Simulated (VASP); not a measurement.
# Ti2Ga3 (P4/m) in VASP: single point with r2SCAN

Aim: the single point of Ti2Ga3 with r2SCAN.

All numbers are computed with VASP 6.6.1; they aren't measurements. Logs are shortened: lines on timing, memory, paths and dates and some standing lists are left out, and cuts for length are marked.

## 1. The cell of the first run

It takes space group P4/m (No. 83, tetragonal). Conventional cell: a = 6.287 Å, b = 6.287 Å, c = 4.004 Å, α = 90.00°, β = 90.00°, γ = 90.00°. Within 3.5 Å of Ti (site symmetry m) lie 9 Ga at 2.64 to 2.88 Å and 3 Ti at 2.93 to 2.94 Å. Within 3.6 Å of Ga (site symmetry 4/m) lie 4 Ga at 2.74 Å and 8 Ti at 2.88 Å. Within 3.5 Å of Ga (site symmetry 4/m) lie 4 Ti at 2.64 Å and 8 Ga at 2.91 Å. Ga (site symmetry m) has 6 Ga at 2.64 to 2.98 Å and 6 Ti at 2.72 to 2.85 Å within 3.5 Å.

## 2. Single point, r2SCAN

File POSCAR:

```
Ti2Ga3
1.0
    6.2872528100      0.0000000000      0.0000000000
    0.0000000000      6.2872528100      0.0000000000
    0.0000000000      0.0000000000      4.0035666200
Ti Ga
4 6
Direct
    0.3039992561      0.1280262117      0.5000000000
    0.8719737883      0.3039992561      0.5000000000
    0.6960007439      0.8719737883      0.5000000000
    0.1280262117      0.6960007439      0.5000000000
    0.0000000000      0.0000000000      0.0000000000
    0.5000000000      0.5000000000      0.5000000000
    0.1817546019      0.3954758814      0.0000000000
    0.6045241186      0.1817546019      0.0000000000
    0.8182453981      0.6045241186      0.0000000000
    0.3954758814      0.8182453981      0.0000000000
```

File INCAR.step1:

```
PREC     = Accurate       # precision mode
ENCUT    = 520            # plane-wave cutoff, eV
ISMEAR   = -1             # smearing method
SIGMA    = 0.1            # smearing width, eV
LREAL    = False          # projectors in reciprocal space
LASPH    = True           # aspherical terms in the spheres
NELM     = 80             # most SCF steps
NBANDS   = 74             # bands
GGA      = PE             # functional
ALGO     = Normal         # electronic algorithm
EDIFF    = 1E-4           # SCF threshold, eV
LWAVE    = True           # write WAVECAR
LCHARG   = False          # write CHGCAR
KPAR     = 4
```

File INCAR.step2:

```
PREC     = Accurate       # precision mode
ENCUT    = 520            # plane-wave cutoff, eV
EDIFF    = 1E-7           # SCF threshold, eV
ISMEAR   = -1             # smearing method
SIGMA    = 0.1            # smearing width, eV
LREAL    = False          # projectors in reciprocal space
LASPH    = True           # aspherical terms in the spheres
NELM     = 80             # most SCF steps
ALGO     = Normal         # electronic algorithm
ISIF     = 2              # what is computed and relaxed
LWAVE    = False          # write WAVECAR
LCHARG   = True           # write CHGCAR
METAGGA  = R2SCAN         # meta-GGA
LMIXTAU  = True         
LVHAR    = True         
NBANDS   = 74             # bands
ISTART   = 1            
KPAR     = 4
```

File KPOINTS:

```
Automatic mesh
0
Gamma
  6 6 9
```

Potentials or basis: VASP PAW PBE potentials, release 64 (Ti_sv, Ga_d).

The run is started by

```
$ cat potpaw_PBE.64/Ti_sv/POTCAR potpaw_PBE.64/Ga_d/POTCAR > POTCAR
$ cp INCAR.step1 INCAR
$ mpirun -np 4 vasp_std > vasp.out
$ cp INCAR.step2 INCAR
$ mpirun -np 4 vasp_std > vasp.out
```

OUTCAR:

```text
PREC = Accurate
   ENCUT = 520
   EDIFF = 1E-7
   ISMEAR = -1
   LREAL = False
   LASPH = True
   NELM = 80
   ISIF = 2
   METAGGA = R2SCAN
   ISTART = 1

 ion  position               nearest neighbor table
   1  0.304  0.128  0.500-   6 2.64   7 2.72   7 2.72   8 2.77   8 2.77  10 2.85  10 2.85   5 2.88
                             5 2.88
   2  0.872  0.304  0.500-   6 2.64   8 2.72   8 2.72   9 2.77   9 2.77   7 2.85   7 2.85   5 2.88
                             5 2.88
   3  0.696  0.872  0.500-   6 2.64   9 2.72   9 2.72  10 2.77  10 2.77   8 2.85   8 2.85   5 2.88
                             5 2.88
   4  0.128  0.696  0.500-   6 2.64  10 2.72  10 2.72   7 2.77   7 2.77   9 2.85   9 2.85   5 2.88
                             5 2.88
   5  0.000  0.000  0.000-   7 2.74   8 2.74   9 2.74  10 2.74   1 2.88   2 2.88   3 2.88   4 2.88
                             1 2.88   2 2.88   3 2.88   4 2.88
   6  0.500  0.500  0.500-   1 2.64   2 2.64   3 2.64   4 2.64   7 2.91   8 2.91   9 2.91  10 2.91
                             7 2.91   8 2.91   9 2.91  10 2.91
   7  0.182  0.395  0.000-   9 2.64   1 2.72   1 2.72   5 2.74   4 2.77   4 2.77   2 2.85   2 2.85
                             6 2.91   6 2.91
   8  0.605  0.182  0.000-  10 2.64   2 2.72   2 2.72   5 2.74   1 2.77   1 2.77   3 2.85   3 2.85
                             6 2.91   6 2.91
   9  0.818  0.605  0.000-   7 2.64   3 2.72   3 2.72   5 2.74   2 2.77   2 2.77   4 2.85   4 2.85
                             6 2.91   6 2.91
  10  0.395  0.818  0.000-   8 2.64   4 2.72   4 2.72   5 2.74   3 2.77   3 2.77   1 2.85   1 2.85
                             6 2.91   6 2.91

  LATTYP: Found a simple tetragonal cell.
 ALAT       =     6.2872528100
 C/A-ratio  =     0.6367751928

  Lattice vectors:

 A1 = (   6.2872528100,   0.0000000000,   0.0000000000)
 A2 = (   0.0000000000,   6.2872528100,   0.0000000000)
 A3 = (   0.0000000000,   0.0000000000,   4.0035666200)

Analysis of symmetry for initial positions (statically):
=====================================================================
 Subroutine PRICEL returns:
 Original cell was already a primitive cell.

 Routine SETGRP: Setting up the symmetry group for a
 simple tetragonal supercell.

 Subroutine GETGRP returns: Found  8 space group operations
 (whereof  8 operations were pure point group operations)
 out of a pool of 16 trial point group operations.

The static configuration has the point symmetry C_4h.

Analysis of symmetry for dynamics (positions and initial velocities):
=====================================================================
 Subroutine PRICEL returns:
 Original cell was already a primitive cell.

 Routine SETGRP: Setting up the symmetry group for a
 simple tetragonal supercell.

 Subroutine GETGRP returns: Found  8 space group operations
 (whereof  8 operations were pure point group operations)
 out of a pool of 16 trial point group operations.

The dynamic configuration has the point symmetry C_4h.

 Subroutine INISYM returns: Found  8 space group operations
 (whereof  8 operations are pure point group operations),
 and found     1 'primitive' translations

----------------------------------------------------------------------------------------

                                     Primitive cell

  volume of cell :     158.2592

  direct lattice vectors                    reciprocal lattice vectors
     6.287252810  0.000000000  0.000000000     0.159051979  0.000000000  0.000000000
     0.000000000  6.287252810  0.000000000     0.000000000  0.159051979  0.000000000
     0.000000000  0.000000000  4.003566620     0.000000000  0.000000000  0.249777285

  length of vectors
     6.287252810  6.287252810  4.003566620     0.159051979  0.159051979  0.249777285

  position of ions in fractional coordinates (direct lattice)
     0.303999256  0.128026212  0.500000000
     0.871973788  0.303999256  0.500000000
     0.696000744  0.871973788  0.500000000
     0.128026212  0.696000744  0.500000000
     0.000000000  0.000000000  0.000000000
     0.500000000  0.500000000  0.500000000
     0.181754602  0.395475881  0.000000000
     0.604524119  0.181754602  0.000000000
     0.818245398  0.604524119  0.000000000
     0.395475881  0.818245398  0.000000000

  ion indices of the primitive-cell ions
   primitive index   ion index
                 1           1
                 2           2
                 3           3
                 4           4
                 5           5
                 6           6
                 7           7
                 8           8
                 9           9
                10          10

----------------------------------------------------------------------------------------

 KPOINTS: Automatic mesh

Automatic generation of k-mesh.
 Grid dimensions read from file:
 generate k-points for:    6    6    9

 Generating k-lattice:

  Cartesian coordinates                     Fractional coordinates (reciprocal lattice)
     0.026508663  0.000000000  0.000000000     0.166666667  0.000000000  0.000000000
     0.000000000  0.026508663  0.000000000     0.000000000  0.166666667  0.000000000
     0.000000000  0.000000000  0.027753032     0.000000000  0.000000000  0.111111111

  Length of vectors
     0.026508663  0.026508663  0.027753032

  Shift w.r.t. Gamma in fractional coordinates (k-lattice)
     0.000000000  0.000000000  0.000000000

 Subroutine IBZKPT returns following result:
 ===========================================

 Found     55 irreducible k-points:

 Following reciprocal coordinates:
            Coordinates               Weight
  0.000000  0.000000  0.000000      1.000000
  0.166667  0.000000  0.000000      4.000000
  0.333333  0.000000  0.000000      4.000000
  0.500000  0.000000  0.000000      2.000000
  0.166667  0.166667  0.000000      4.000000
  0.333333  0.166667  0.000000      4.000000
[... 16 lines left out ...]
  0.000000  0.000000  0.222222      2.000000
  0.166667  0.000000  0.222222      8.000000
 [... further k-points ...]
   k-points           NKPTS =     55   k-points in BZ     NKDIM =     55   number of bands    NBANDS=     74
   number of dos      NEDOS =    301   number of ions     NIONS =     10
   total plane-waves  NPLWV =  69120
   dimension x,y,z NGX =    48 NGY =   48 NGZ =   30
   dimension x,y,z NGXF=    96 NGYF=   96 NGZF=   60
   ions per type =               4   6
   NGX,Y,Z   is equivalent  to a cutoff of  12.69, 12.69, 12.46 a.u.
   NGXF,Y,Z  is equivalent  to a cutoff of  25.38, 25.38, 24.91 a.u.
 SYSTEM =  unknown system
   PREC   = accura    normal or accurate (medium, high low for compatibility)
   ISTART =      1    job   : 0-new  1-cont  2-samecut
   ICHARG =      0    charge: 1-file 2-atom 10-const
   ISPIN  =      1    spin polarized calculation?
   LNONCOLLINEAR =      F non collinear calculations
   LSORBIT =      F    spin-orbit coupling
   LASPH  =      T    aspherical Exc in radial PAW
   ENCUT  =  520.0 eV  38.22 Ry    6.18 a.u.  11.69 11.69  7.44*2*pi/ulx,y,z
   NELM   =     80;   NELMIN=  2; NELMDL=  0     # of ELM steps
   EDIFF  = 0.1E-06   stopping-criterion for ELM
   LREAL  =      F    real-space projection
   EDIFFG = 0.1E-05   stopping-criterion for IOM
   NSW    =      0    number of steps for IOM
   IBRION =     -1    ionic relax: 0-MD 1-quasi-New 2-CG
   NFREE  =      0    steps in history (QN), initial steepest desc. (CG)
   ISIF   =      2    stress and relaxation
   ISYM   =      2    0-nonsym 1-usesym 2-fastsym
   POTIM  = 0.5000    time-step for ionic-motion
   TEBEG  =    0.0;   TEEND  =   0.0 temperature during run
   PSTRESS=    0.0 pullay stress
   NELECT =     126.0000    total number of electrons
   NUPDOWN=      -1.0000    fix difference up-down
   EMIN   =  10.00;   EMAX   =-10.00  energy-range for DOS
   EFERMI =   0.00;   METHOD = LEGACY
   ISMEAR =    -1;   SIGMA  =   0.10  broadening in eV -4-tet -1-fermi 0-gaus
   EFERMI_NEDOS =   21; number of points for ismear=-14 and -15
   IALGO  =     38    algorithm
   IMIX   =      4    mixing-type and parameters
     AMIX     =   0.40;   BMIX     =  1.00
     AMIX_MAG =   1.60;   BMIX_MAG =  1.00
  volume/ion in A,a.u.               =      15.83       106.80
  Fermi-wavevector in a.u.,A,eV,Ry     =   1.517314  2.867307 31.323888  2.302241
  Thomas-Fermi vector in A             =   2.626586
   LORBIT       =      0    0 simple, 1 ext, 2 COOP (PROOUT), +10 PAW based schemes
   METAGGA = R2SCAN    functional components
   LHFCALC =     F    Hartree Fock is set to
   AEXX    =    0.0000 exact exchange contribution
   IVDW    =     0    specifies the selected vdW correction
   LEPSILON=     F    determine dielectric tensor
   LRPA    =     F    only Hartree local field effects (RPA)
 non-spin polarized calculation
  energy-cutoff  :      520.00
  volume of cell :      158.26
 maximum number of plane-waves:      4288
   NGX = 23   NGY = 23   NGZ = 15

 number of electron     125.9999980 magnetization

 Free energy of the ion-electron system (eV)
  ---------------------------------------------------
  ext. energy  EPLUGINS =         0.00000000
  ---------------------------------------------------
  free energy    TOTEN  =      -125.64639679 eV

  energy without entropy =     -125.48420952  energy(sigma->0) =     -125.56530316

 E-fermi :   7.9431     XC(G=0): -13.0929

 val. band max:        7.9416888513   @ k =   0.3333   0.0000   0.1111
 cond. band min:       7.9504372653   @ k =   0.3333   0.3333   0.3333
 fundamental gap:      0.0087484140
 Fermi energy:         7.9431392364

 k-point     1 :       0.0000    0.0000    0.0000
  band No.  band energies     occupation
      1     -51.2770      2.00000
      2     -51.2377      2.00000
      3     -51.2377      2.00000
      4     -51.2361      2.00000
      5     -26.6239      2.00000
      6     -26.5936      2.00000
[... 66 lines left out ...]
     73      10.1036      0.00000
     74      10.2513      0.00000
[... 1769 lines left out ...]
     73      10.3951      0.00000
     74      10.7135      0.00000

 [... further k-points ...]

------------------------ aborting loop because EDIFF is reached ----------------------------------------

  FORCE on cell =-STRESS in cart. coord.  units (eV):
  Direction    XX          YY          ZZ          XY          YZ          ZX
  --------------------------------------------------------------------------------------
  -------------------------------------------------------------------------------------
  Total       -2.1026359     -2.1026359     -2.0945054     -0.0000080      0.0000000     -0.0000000
  in kB      -21.2865735    -21.2865735    -21.2042615     -0.0000810      0.0000000     -0.0000000
  external PRESSURE =     -21.2591362 kB  Pullay stress =       0.0000000 kB

 VOLUME and BASIS-vectors are now :
 -----------------------------------------------------------------------------
  energy-cutoff  :      520.00
  volume of cell :      158.26
      direct lattice vectors                 reciprocal lattice vectors
     6.287252810  0.000000000  0.000000000     0.159051979  0.000000000  0.000000000
     0.000000000  6.287252810  0.000000000     0.000000000  0.159051979  0.000000000
     0.000000000  0.000000000  4.003566620     0.000000000  0.000000000  0.249777285

 POSITION                                       TOTAL-FORCE (eV/Angst)
 -----------------------------------------------------------------------------------
      1.91132      0.80493      2.00178        -0.012181     -0.007773      0.000000
      5.48232      1.91132      2.00178         0.007773     -0.012181      0.000000
      4.37593      5.48232      2.00178         0.012181      0.007773     -0.000000
      0.80493      4.37593      2.00178        -0.007773      0.012181      0.000000
      0.00000      0.00000      0.00000         0.000000      0.000000      0.000000
      3.14363      3.14363      2.00178         0.000000      0.000000      0.000000
      1.14274      2.48646      0.00000        -0.006309      0.002026      0.000000
      3.80080      1.14274      0.00000        -0.002026     -0.006309     -0.000000
      5.14452      3.80080      0.00000         0.006309     -0.002026      0.000000
      2.48646      5.14452      0.00000         0.002026      0.006309      0.000000
 -----------------------------------------------------------------------------------
    total drift:                                0.000000     -0.000000      0.000000

  FREE ENERGIE OF THE ION-ELECTRON SYSTEM (eV)
  ---------------------------------------------------
  free  energy   TOTEN  =      -125.6463967884 eV

  energy  without entropy=     -125.4842095237  energy(sigma->0) =     -125.56530316
```

It took 11 min on 4 MPI ranks of Intel Xeon Platinum 8259CL at 2.50GHz (Skylake/Cascade Lake), shared host; peak memory 0.6 GiB.

Results:

```yaml
Free_energy: -125.6464 eV
Pressure: -2.1 GPa
Largest_force: 0.014 eV/Å
Band_gap_on_the_k_mesh: zero (bands 63 and 64 overlap by 1.01 eV)
```

Forces on the atoms (eV/Å):
```
Ti  -0.012 -0.008  0.000
Ti   0.008 -0.012  0.000
Ti   0.012  0.008  0.000
Ti  -0.008  0.012  0.000
Ga   0.000  0.000  0.000
Ga   0.000  0.000  0.000
Ga  -0.006  0.002  0.000
Ga  -0.002 -0.006  0.000
Ga   0.006 -0.002  0.000
Ga   0.002  0.006  0.000
```

Levels at points of the mesh, in eV from the Fermi level:
```tsv
k point	band 60	band 61	band 62	band 63	band 64	band 65	band 66	band 67
(0.00, 0.00, 0.00)	-0.63	-0.63	-0.51	-0.51	-0.37	1.02	1.16	1.34
(0.50, 0.00, 0.00)	-1.03	-0.85	-0.74	-0.65	0.29	0.44	0.73	1.41
(0.50, 0.50, 0.00)	-1.19	-1.19	-1.03	-0.70	-0.70	0.79	0.79	1.58
```

Caveat: the PAW data sets were made with another functional, which shifts forces and pressure a little.
